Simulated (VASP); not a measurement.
# CdS (F-43m) in VASP: dielectric tensor with PBE

Aim: the dielectric tensor of CdS with PBE.

All numbers are computed with VASP 6.6.1; they aren't measurements. Logs are shortened: lines on timing, memory, paths and dates and some standing lists are left out, and cuts for length are marked.

## 1. The cell of the first run

It takes space group F-43m (No. 216, cubic). Conventional cell: a = 5.833 Å, b = 5.833 Å, c = 5.833 Å, α = 90.00°, β = 90.00°, γ = 90.00°. Cd (site symmetry -43m) has 4 S at 2.53 Å within 3.3 Å. Within 3.3 Å of S (site symmetry -43m) lie 4 Cd at 2.53 Å.

## 2. Dielectric tensor, PBE

The input, INCAR:

```
SYSTEM = CdS
PREC = Accurate
ENCUT = 520
EDIFF = 1E-8
ISMEAR = 0
SIGMA = 0.01
LREAL = .False.
LASPH = .True.
NELM = 60
ALGO = Normal
ISIF = 2
LWAVE = .False.
LCHARG = .False.
GGA = PE
LEPSILON = .True.
```

The input, KPOINTS:

```
Automatic mesh
0
Gamma
  7 7 7
  0 0 0
```

The input, POSCAR:

```
CdS
1.0
    0.0000000000      2.9165000000      2.9165000000
    2.9165000000      0.0000000000      2.9165000000
    2.9165000000      2.9165000000      0.0000000000
Cd S
1 1
Direct
    0.0000000000      0.0000000000      0.0000000000
    0.7500000000      0.7500000000      0.7500000000
```

Potentials or basis: VASP PAW PBE potentials, release 64 (Cd, S).

Started as:

```console
$ cat potpaw_PBE.64/Cd/POTCAR potpaw_PBE.64/S/POTCAR > POTCAR
$ mpirun -np 1 vasp_std > vasp.out
```

OUTCAR:

```text
SYSTEM = CdS
   PREC = Accurate
   ENCUT = 520
   EDIFF = 1E-8
   ISMEAR = 0
   LREAL = .False.
   LASPH = .True.
   NELM = 60
   ISIF = 2
   GGA = PE
   LEPSILON = .True.

 ion  position               nearest neighbor table
   1  0.000  0.000  0.000-   2 2.53   2 2.53   2 2.53   2 2.53
   2  0.750  0.750  0.750-   1 2.53   1 2.53   1 2.53   1 2.53

  LATTYP: Found a face centered cubic cell.
 ALAT       =     5.8330000000

  Lattice vectors:

 A1 = (   0.0000000000,   2.9165000000,   2.9165000000)
 A2 = (   2.9165000000,   0.0000000000,   2.9165000000)
 A3 = (   2.9165000000,   2.9165000000,   0.0000000000)

Analysis of symmetry for initial positions (statically):
=====================================================================
 Subroutine PRICEL returns:
 Original cell was already a primitive cell.

 Routine SETGRP: Setting up the symmetry group for a
 face centered cubic supercell.

 Subroutine GETGRP returns: Found 24 space group operations
 (whereof 24 operations were pure point group operations)
 out of a pool of 48 trial point group operations.

The static configuration has the point symmetry T_d .

Analysis of symmetry for dynamics (positions and initial velocities):
=====================================================================
 Subroutine PRICEL returns:
 Original cell was already a primitive cell.

 Routine SETGRP: Setting up the symmetry group for a
 face centered cubic supercell.

 Subroutine GETGRP returns: Found 24 space group operations
 (whereof 24 operations were pure point group operations)
 out of a pool of 48 trial point group operations.

The dynamic configuration has the point symmetry T_d .

 Subroutine INISYM returns: Found 24 space group operations
 (whereof 24 operations are pure point group operations),
 and found     1 'primitive' translations

----------------------------------------------------------------------------------------

[... 468 lines left out ...]
      direct lattice vectors                 reciprocal lattice vectors
     0.000000000  2.916500000  2.916500000    -0.171438368  0.171438368  0.171438368
     2.916500000  0.000000000  2.916500000     0.171438368 -0.171438368  0.171438368
     2.916500000  2.916500000  0.000000000     0.171438368  0.171438368 -0.171438368

 POSITION                                       TOTAL-FORCE (eV/Angst)
 -----------------------------------------------------------------------------------
      0.00000      0.00000      0.00000        -0.000000     -0.000000     -0.000000
      4.37475      4.37475      4.37475         0.000000      0.000000      0.000000
 -----------------------------------------------------------------------------------
    total drift:                                0.000000      0.000000      0.000000

  FREE ENERGIE OF THE ION-ELECTRON SYSTEM (eV)
  ---------------------------------------------------
  free  energy   TOTEN  =        -6.1207405093 eV

  energy  without entropy=       -6.1207405093  energy(sigma->0) =       -6.12074051

 HEAD OF MICROSCOPIC STATIC DIELECTRIC TENSOR (INDEPENDENT PARTICLE, excluding Hartree and local field effects)
 ------------------------------------------------------
           7.091282    -0.000000     0.000000
           0.000000     7.091282    -0.000000
           0.000000     0.000000     7.091282
 ------------------------------------------------------

 Free energy of the ion-electron system (eV)
  ---------------------------------------------------
  ---------------------------------------------------
  free energy    TOTEN  =        -0.85226901 eV

  energy without entropy =       -0.85226901

------------------------ aborting loop because EDIFF is reached ----------------------------------------

--------------------------------------- Ionic step        2  -------------------------------------------

------------------------ aborting loop because EDIFF is reached ----------------------------------------

--------------------------------------- Ionic step        3  -------------------------------------------

 Free energy of the ion-electron system (eV)
  ---------------------------------------------------
  ---------------------------------------------------
  free energy    TOTEN  =        -0.85226842 eV

  energy without entropy =       -0.85226842

------------------------ aborting loop because EDIFF is reached ----------------------------------------

 PIEZOELECTRIC TENSOR FIELD DIRECTION 3  (e Angst)
 -----------------------------------------------------------------------------
    -0.00138  1.98121  0.00000           (  0.00000 -0.03728  0.00000)
     1.98121 -0.00138  0.00000           ( -0.03728  0.00000  0.00000)
     0.00000  0.00000  0.00090           (  0.00000  0.00000 -0.00000)

 PIEZOELECTRIC TENSOR FIELD DIRECTION 3  (C/m^2)
 -----------------------------------------------------------------------------
    -0.00044  0.63977  0.00000
     0.63977 -0.00044  0.00000
     0.00000  0.00000  0.00029

 MACROSCOPIC STATIC DIELECTRIC TENSOR (including local field effects in DFT)
 ------------------------------------------------------
           6.773077    -0.000000     0.000000
           0.000000     6.773077     0.000000
          -0.000000    -0.000000     6.773077
 ------------------------------------------------------

 PIEZOELECTRIC TENSOR (including local field effects)  for field in x, y, z        (e  Angst)
          XX          YY          ZZ          XY          YZ          ZX
  --------------------------------------------------------------------------------
  x    -0.00000    -0.00000    -0.00000     0.00000     2.00410     0.00000
  y     0.00000     0.00000    -0.00000     0.00000    -0.00000     2.00410
  z    -0.00000     0.00000     0.00000     2.00410     0.00000     0.00000

 PIEZOELECTRIC TENSOR (including local field effects)  for field in x, y, z        (C/m^2)
          XX          YY          ZZ          XY          YZ          ZX
  --------------------------------------------------------------------------------
  x    -0.00000    -0.00000    -0.00000     0.00000     0.64716     0.00000
  y     0.00000     0.00000    -0.00000     0.00000    -0.00000     0.64716
  z    -0.00000     0.00000     0.00000     0.64716     0.00000     0.00000

 BORN EFFECTIVE CHARGES (including local field effects) (in |e|, cummulative output)
 ---------------------------------------------------------------------------------
 ion    1
    1     2.22642     0.00000     0.00000
    2     0.00000     2.22642     0.00000
    3     0.00000     0.00000     2.22642
 ion    2
    1    -2.22642     0.00000     0.00000
    2    -0.00000    -2.22642    -0.00000
    3     0.00000     0.00000    -2.22642
```

stdout:

```text
POSCAR found type information on POSCAR CdS
 POSCAR found :  2 types and       2 ions
 scaLAPACK will be used
 LDA part: xc-table for (Slater+PW92), standard interpolation
 POSCAR, INCAR and KPOINTS ok, starting setup
 FFT: planning ... GRIDC
 FFT: planning ... GRID_SOFT
 FFT: planning ... GRID
 WAVECAR not read
 entering main loop
 Linear response reoptimize wavefunctions to high precision
 Linear response G [H, r] |phi>, progress :
  Direction:   1
 Linear response G [H, r] |phi>, progress :
  Direction:   2
 Linear response G [H, r] |phi>, progress :
  Direction:   3
 Linear response to external field (no local field effect), progress :
  Direction:   1
 dielectric tensor                  component  1 :     7.844     2.504     0.797
 Linear response to external field (no local field effect), progress :
  Direction:   2
 dielectric tensor                  component  2 :     2.504     8.086    -1.015
 Linear response to external field (no local field effect), progress :
  Direction:   3
 dielectric tensor                  component  3 :     0.800    -1.016     5.344
 Linear response to external field, progress :
  Direction:   1
 dielectric tensor                  component  1 :     6.773     1.255     0.525
 Linear response to external field, progress :
  Direction:   2
 dielectric tensor                  component  2 :     1.251     6.773     0.346
 Linear response to external field, progress :
  Direction:   3
 dielectric tensor                  component  3 :     0.957     0.823     6.773
 Born effective charges drift removed
```

Run time: 2.4 min. Hardware: 1 thread of Intel Xeon 8259CL, shared host; peak memory 0.27 GiB.

What came out:

| Property | Result |
| --- | --- |
| Band gap on the k mesh | 1.15 eV |
| Electronic dielectric tensor (diagonal) | 6.77 |
| Born charges (mean of the diagonal) | Cd +2.23; S -2.23 e |

Levels at points of the mesh, in eV from the valence-band top:
```
           k point  band 5  band 6  band 7  band 8  band 9  band 10  band 11  band 12  band 13
(0.00, 0.00, 0.00)   -7.25   -7.25    0.00    0.00    0.00     1.15     6.55     6.55     6.55
```

Electronic dielectric tensor:
```
6.77 0.00 0.00
0.00 6.77 0.00
0.00 0.00 6.77
```

Born effective charge tensors (e):
atom 1, Cd
```
2.23 0.00 0.00
0.00 2.23 0.00
0.00 0.00 2.23
```
atom 2, S
```
-2.23  0.00  0.00
 0.00 -2.23  0.00
 0.00  0.00 -2.23
```
